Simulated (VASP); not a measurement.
# BaGa2H2 (P-3m1) in VASP: single point with PBEsol

Aim: the single point of BaGa2H2 with PBEsol.

Program: VASP 6.6.1. These are calculated values, not measurements. Logs are shortened: lines on timing, memory, paths and dates and some standing lists are left out, and cuts for length are marked.

## Step 1: The cell of the first run

It takes space group P-3m1 (No. 164, trigonal). Conventional cell: a = 4.484 Å, b = 4.484 Å, c = 4.784 Å, α = 90.00°, β = 90.00°, γ = 120.00°. Ba (site symmetry -3m) has 6 H at 2.65 Å and 12 Ga at 3.43 to 3.62 Å within 3.7 Å. Within 2.2 Å of Ga (site symmetry 3m) lie 1 H at 1.69 Å. Within 2.2 Å of H (site symmetry 3m) lie 1 Ga at 1.69 Å.

## Step 2: Single point, PBEsol

POSCAR reads:

```
BaGa2H2
1.0
    4.4837950711      0.0000000000      0.0000000000
   -2.2418975355      3.8830804369      0.0000000000
    0.0000000000      0.0000000000      4.7839342939
Ba Ga H
1 2 2
Direct
    0.0000000000      0.0000000000      0.0000000000
    0.3333333333      0.6666666667      0.4699448836
    0.6666666667      0.3333333333      0.5300551164
    0.3333333333      0.6666666667      0.1169454023
    0.6666666667      0.3333333333      0.8830545977
```

INCAR.step1 reads:

```
SYSTEM = BaGa2H2
  PREC = Accurate
  ENCUT = 520
  EDIFF = 1E-6
  ISMEAR = 0
  SIGMA = 0.1
  LREAL = .FALSE.
  LASPH = .TRUE.
  NELM = 60
  ALGO = Normal
  ISIF = 2
  LWAVE = .FALSE.
  LCHARG = .TRUE.
  GGA = PS
  NBANDS = 27
```

KPOINTS.step1 reads:

```
Automatic mesh
0
G
  12 12 8
  0 0 0
```

INCAR.step2 reads:

```
SYSTEM = BaGa2H2
  PREC = Accurate
  ENCUT = 520
  EDIFF = 1E-6
  ISMEAR = -5
  SIGMA = 0.1
  LREAL = .FALSE.
  LASPH = .TRUE.
  NELM = 60
  ALGO = Normal
  ISIF = 2
  LWAVE = .FALSE.
  LCHARG = .FALSE.
  GGA = PS
  LORBIT = 10
  NEDOS = 2001
  ICHARG = 11
```

KPOINTS.step2 reads:

```
Automatic mesh
0
G
  18 18 12
  0 0 0
```

Potentials or basis: VASP PAW PBE potentials, release 64 (Ba_sv, Ga_d, H).

Command:

```
> cat potpaw_PBE.64/Ba_sv/POTCAR potpaw_PBE.64/Ga_d/POTCAR potpaw_PBE.64/H/POTCAR > POTCAR
> cp INCAR.step1 INCAR
> cp KPOINTS.step1 KPOINTS
> mpirun -np 1 vasp_std > vasp.out
> cp INCAR.step2 INCAR
> cp KPOINTS.step2 KPOINTS
> mpirun -np 1 vasp_std > vasp.out
```

OUTCAR:

```text
SYSTEM = BaGa2H2
   PREC = Accurate
   ENCUT = 520
   EDIFF = 1E-6
   ISMEAR = -5
   LREAL = .FALSE.
   LASPH = .TRUE.
   NELM = 60
   ISIF = 2
   GGA = PS
   LORBIT = 10
   ICHARG = 11

 ion  position               nearest neighbor table
   1  0.000  0.000  0.000-   4 2.65   5 2.65   4 2.65   5 2.65   5 2.65   4 2.65   2 3.43   3 3.43
                             2 3.43   3 3.43   2 3.43   3 3.43   3 3.62   2 3.62   2 3.62   3 3.62
   2  0.333  0.667  0.470-   4 1.69   3 2.60   3 2.60   3 2.60   1 3.43   1 3.43   1 3.43   1 3.62
                             1 3.62   1 3.62
   3  0.667  0.333  0.530-   5 1.69   2 2.60   2 2.60   2 2.60   1 3.43   1 3.43   1 3.43   1 3.62
                             1 3.62   1 3.62
   4  0.333  0.667  0.117-   2 1.69   1 2.65   1 2.65   1 2.65
   5  0.667  0.333  0.883-   3 1.69   1 2.65   1 2.65   1 2.65

  LATTYP: Found a hexagonal cell.
 ALAT       =     4.4837950711
 C/A-ratio  =     1.0669386576

  Lattice vectors:

 A1 = (   4.4837950711,   0.0000000000,   0.0000000000)
 A2 = (  -2.2418975355,   3.8830804369,   0.0000000000)
 A3 = (   0.0000000000,   0.0000000000,   4.7839342939)

Analysis of symmetry for initial positions (statically):
=====================================================================
 Subroutine PRICEL returns:
 Original cell was already a primitive cell.

 Routine SETGRP: Setting up the symmetry group for a
 hexagonal supercell.

 Subroutine GETGRP returns: Found 12 space group operations
 (whereof 12 operations were pure point group operations)
 out of a pool of 24 trial point group operations.

The static configuration has the point symmetry D_3d.

Analysis of symmetry for dynamics (positions and initial velocities):
=====================================================================
 Subroutine PRICEL returns:
 Original cell was already a primitive cell.

 Routine SETGRP: Setting up the symmetry group for a
 hexagonal supercell.

 Subroutine GETGRP returns: Found 12 space group operations
 (whereof 12 operations were pure point group operations)
 out of a pool of 24 trial point group operations.

The dynamic configuration has the point symmetry D_3d.

 Subroutine INISYM returns: Found 12 space group operations
 (whereof 12 operations are pure point group operations),
 and found     1 'primitive' translations

----------------------------------------------------------------------------------------

                                     Primitive cell

  volume of cell :      83.2928

  direct lattice vectors                    reciprocal lattice vectors
     4.483795071  0.000000000  0.000000000     0.223025358  0.128763750  0.000000000
    -2.241897536  3.883080437  0.000000000     0.000000000  0.257527501  0.000000000
     0.000000000  0.000000000  4.783934294     0.000000000  0.000000000  0.209032971

  length of vectors
     4.483795071  4.483795071  4.783934294     0.257527501  0.257527501  0.209032971

  position of ions in fractional coordinates (direct lattice)
     0.000000000  0.000000000  0.000000000
     0.333333333  0.666666667  0.469944884
     0.666666667  0.333333333  0.530055116
     0.333333333  0.666666667  0.116945402
     0.666666667  0.333333333  0.883054598

  ion indices of the primitive-cell ions
   primitive index   ion index
                 1           1
                 2           2
                 3           3
                 4           4
                 5           5

----------------------------------------------------------------------------------------

 KPOINTS: Automatic mesh

Automatic generation of k-mesh.
 Grid dimensions read from file:
 generate k-points for:   18   18   12

 Generating k-lattice:

  Cartesian coordinates                     Fractional coordinates (reciprocal lattice)
     0.012390298  0.007153542  0.000000000     0.055555556 -0.000000000  0.000000000
     0.000000000  0.014307083  0.000000000     0.000000000  0.055555556  0.000000000
     0.000000000  0.000000000  0.017419414     0.000000000  0.000000000  0.083333333

  Length of vectors
     0.014307083  0.014307083  0.017419414

  Shift w.r.t. Gamma in fractional coordinates (k-lattice)
     0.000000000  0.000000000  0.000000000

 TETIRR: Found   5714 inequivalent tetrahedra from    23328

 Subroutine IBZKPT returns following result:
 ===========================================

 Found    394 irreducible k-points:

 Following reciprocal coordinates:
            Coordinates               Weight
  0.000000  0.000000  0.000000      1.000000
  0.055556  0.000000  0.000000      6.000000
  0.111111  0.000000  0.000000      6.000000
  0.166667  0.000000  0.000000      6.000000
  0.222222  0.000000  0.000000      6.000000
  0.277778  0.000000  0.000000      6.000000
[... 16 lines left out ...]
  0.333333  0.111111  0.000000     12.000000
  0.388889  0.111111  0.000000     12.000000
 [... further k-points ...]
   k-points           NKPTS =    394   k-points in BZ     NKDIM =    394   number of bands    NBANDS=     23
   number of dos      NEDOS =   2001   number of ions     NIONS =      5
   total plane-waves  NPLWV =  46656
   dimension x,y,z NGX =    36 NGY =   36 NGZ =   36
   dimension x,y,z NGXF=    72 NGYF=   72 NGZF=   72
   ions per type =               1   2   2
   NGX,Y,Z   is equivalent  to a cutoff of  13.35, 13.35, 12.51 a.u.
   NGXF,Y,Z  is equivalent  to a cutoff of  26.70, 26.70, 25.02 a.u.
 SYSTEM =  BaGa2H2
   PREC   = accura    normal or accurate (medium, high low for compatibility)
   ISTART =      0    job   : 0-new  1-cont  2-samecut
   ICHARG =     11    charge: 1-file 2-atom 10-const
   ISPIN  =      1    spin polarized calculation?
   LNONCOLLINEAR =      F non collinear calculations
   LSORBIT =      F    spin-orbit coupling
   LASPH  =      T    aspherical Exc in radial PAW
   ENCUT  =  520.0 eV  38.22 Ry    6.18 a.u.   8.34  8.34  8.89*2*pi/ulx,y,z
   NELM   =     60;   NELMIN=  2; NELMDL=  0     # of ELM steps
   EDIFF  = 0.1E-05   stopping-criterion for ELM
   LREAL  =      F    real-space projection
   EDIFFG = 0.1E-04   stopping-criterion for IOM
   NSW    =      0    number of steps for IOM
   IBRION =     -1    ionic relax: 0-MD 1-quasi-New 2-CG
   NFREE  =      0    steps in history (QN), initial steepest desc. (CG)
   ISIF   =      2    stress and relaxation
   ISYM   =      2    0-nonsym 1-usesym 2-fastsym
   POTIM  = 0.5000    time-step for ionic-motion
   TEBEG  =    0.0;   TEEND  =   0.0 temperature during run
   PSTRESS=    0.0 pullay stress
   NELECT =      38.0000    total number of electrons
   NUPDOWN=      -1.0000    fix difference up-down
   EMIN   =  10.00;   EMAX   =-10.00  energy-range for DOS
   EFERMI =   0.00;   METHOD = LEGACY
   ISMEAR =    -5;   SIGMA  =   0.10  broadening in eV -4-tet -1-fermi 0-gaus
   EFERMI_NEDOS =   21; number of points for ismear=-14 and -15
   IALGO  =     38    algorithm
   IMIX   =      4    mixing-type and parameters
     AMIX     =   0.40;   BMIX     =  1.00
     AMIX_MAG =   1.60;   BMIX_MAG =  1.00
  volume/ion in A,a.u.               =      16.66       112.42
  Fermi-wavevector in a.u.,A,eV,Ry     =   1.260280  2.381583 21.610198  1.588305
  Thomas-Fermi vector in A             =   2.393797
   LORBIT       =     10    0 simple, 1 ext, 2 COOP (PROOUT), +10 PAW based schemes
   GGA     = PS    functional components
   LHFCALC =     F    Hartree Fock is set to
   AEXX    =    0.0000 exact exchange contribution
   IVDW    =     0    specifies the selected vdW correction
   LEPSILON=     F    determine dielectric tensor
   LRPA    =     F    only Hartree local field effects (RPA)
 non-spin polarized calculation
 Fermi weights with tetrahedron method with Bloechl corrections
  energy-cutoff  :      520.00
  volume of cell :       83.29
 maximum number of plane-waves:      2276
 NGX is ok and might be reduce to    36

 number of electron      38.0000007 magnetization

 Free energy of the ion-electron system (eV)
  ---------------------------------------------------
  ext. energy  EPLUGINS =         0.00000000
  ---------------------------------------------------
  free energy    TOTEN  =       -17.80110126 eV

  energy without entropy =      -17.80110126  energy(sigma->0) =      -17.80110126

 E-fermi :   3.7792     XC(G=0): -10.1116

 val. band max:        3.8092510170   @ k =   0.0000   0.0000   0.3333
 cond. band min:       3.7795922313   @ k =   0.3333   0.0000   0.0833
 fundamental gap:     -0.0296587858
 Fermi energy:         3.7791975478

 k-point     1 :       0.0000    0.0000    0.0000
  band No.  band energies     occupation
      1     -23.8860      2.00000
      2     -10.9760      2.00000
      3     -10.8471      2.00000
      4     -10.8471      2.00000
      5     -10.8459      2.00000
      6     -10.8459      2.00000
[... 15 lines left out ...]
     22       7.6799      0.00000
     23       7.6865      0.00000

 k-point     2 :       0.0556    0.0000    0.0000
  band No.  band energies     occupation
      1     -23.8848      2.00000
      2     -10.9757      2.00000
      3     -10.8582      2.00000
      4     -10.8578      2.00000
      5     -10.8398      2.00000
      6     -10.8394      2.00000
[... 15 lines left out ...]
     22       7.4961      0.00000
     23       7.5982      0.00000
[... 544 lines left out ...]
     22       6.4117      0.00000
     23       7.6019      0.00000

 k-point    24 :       0.3889    0.1111    0.0000
  band No.  band energies     occupation
      1     -23.8474      2.00000
      2     -10.9778      2.00000
      3     -10.9613      2.00000
      4     -10.9374      2.00000
      5     -10.8702      2.00000
      6     -10.8054      2.00000
[... 15 lines left out ...]
     22       6.4283      0.00000
     23       7.6533      0.00000

 [... further k-points ...]

------------------------ aborting loop because EDIFF is reached ----------------------------------------

  FORCE on cell =-STRESS in cart. coord.  units (eV):
  Direction    XX          YY          ZZ          XY          YZ          ZX
  --------------------------------------------------------------------------------------
  -------------------------------------------------------------------------------------
  Total        0.3715537      0.3715537      0.2898261      0.0000000     -0.0000000      0.0000000
  in kB        7.1470164      7.1470164      5.5749472      0.0000000     -0.0000000      0.0000000
  external PRESSURE =       6.6229933 kB  Pullay stress =       0.0000000 kB

 VOLUME and BASIS-vectors are now :
 -----------------------------------------------------------------------------
  energy-cutoff  :      520.00
  volume of cell :       83.29
      direct lattice vectors                 reciprocal lattice vectors
     4.483795071  0.000000000  0.000000000     0.223025358  0.128763750  0.000000000
    -2.241897536  3.883080437  0.000000000     0.000000000  0.257527501  0.000000000
     0.000000000  0.000000000  4.783934294     0.000000000  0.000000000  0.209032971

 POSITION                                       TOTAL-FORCE (eV/Angst)
 -----------------------------------------------------------------------------------
      0.00000      0.00000      0.00000        -0.000000      0.000000      0.000000
     -0.00000      2.58872      2.24819         0.000000      0.000000     -0.016810
      2.24190      1.29436      2.53575        -0.000000     -0.000000      0.016810
     -0.00000      2.58872      0.55946        -0.000000      0.000000      0.039858
      2.24190      1.29436      4.22448        -0.000000     -0.000000     -0.039858
 -----------------------------------------------------------------------------------
    total drift:                               -0.000000      0.000000      0.000000

  FREE ENERGIE OF THE ION-ELECTRON SYSTEM (eV)
  ---------------------------------------------------
  free  energy   TOTEN  =       -17.8011012608 eV

  energy  without entropy=      -17.8011012608  energy(sigma->0) =      -17.80110126

 total charge

# of ion       s       p       d       tot
------------------------------------------
    1        2.003   5.589   0.364   7.957
    2        0.911   0.840   9.950  11.701
    3        0.911   0.840   9.950  11.701
    4        0.528   0.009   0.000   0.537
    5        0.528   0.009   0.000   0.537
--------------------------------------------------
tot          4.882   7.287  20.264  32.433
```

It took 4.7 min on 1 thread of Intel Xeon 6975P-C (Granite Rapids), shared host; peak memory 0.8 GiB.

Results:

* Valence electrons inside the program's atomic spheres: Ba 7.96; Ga 11.70; H 0.54

Caveat: the PAW data sets were made with another functional, which shifts forces and pressure a little; spin-orbit coupling is left out, which moves the levels of the heavy elements.
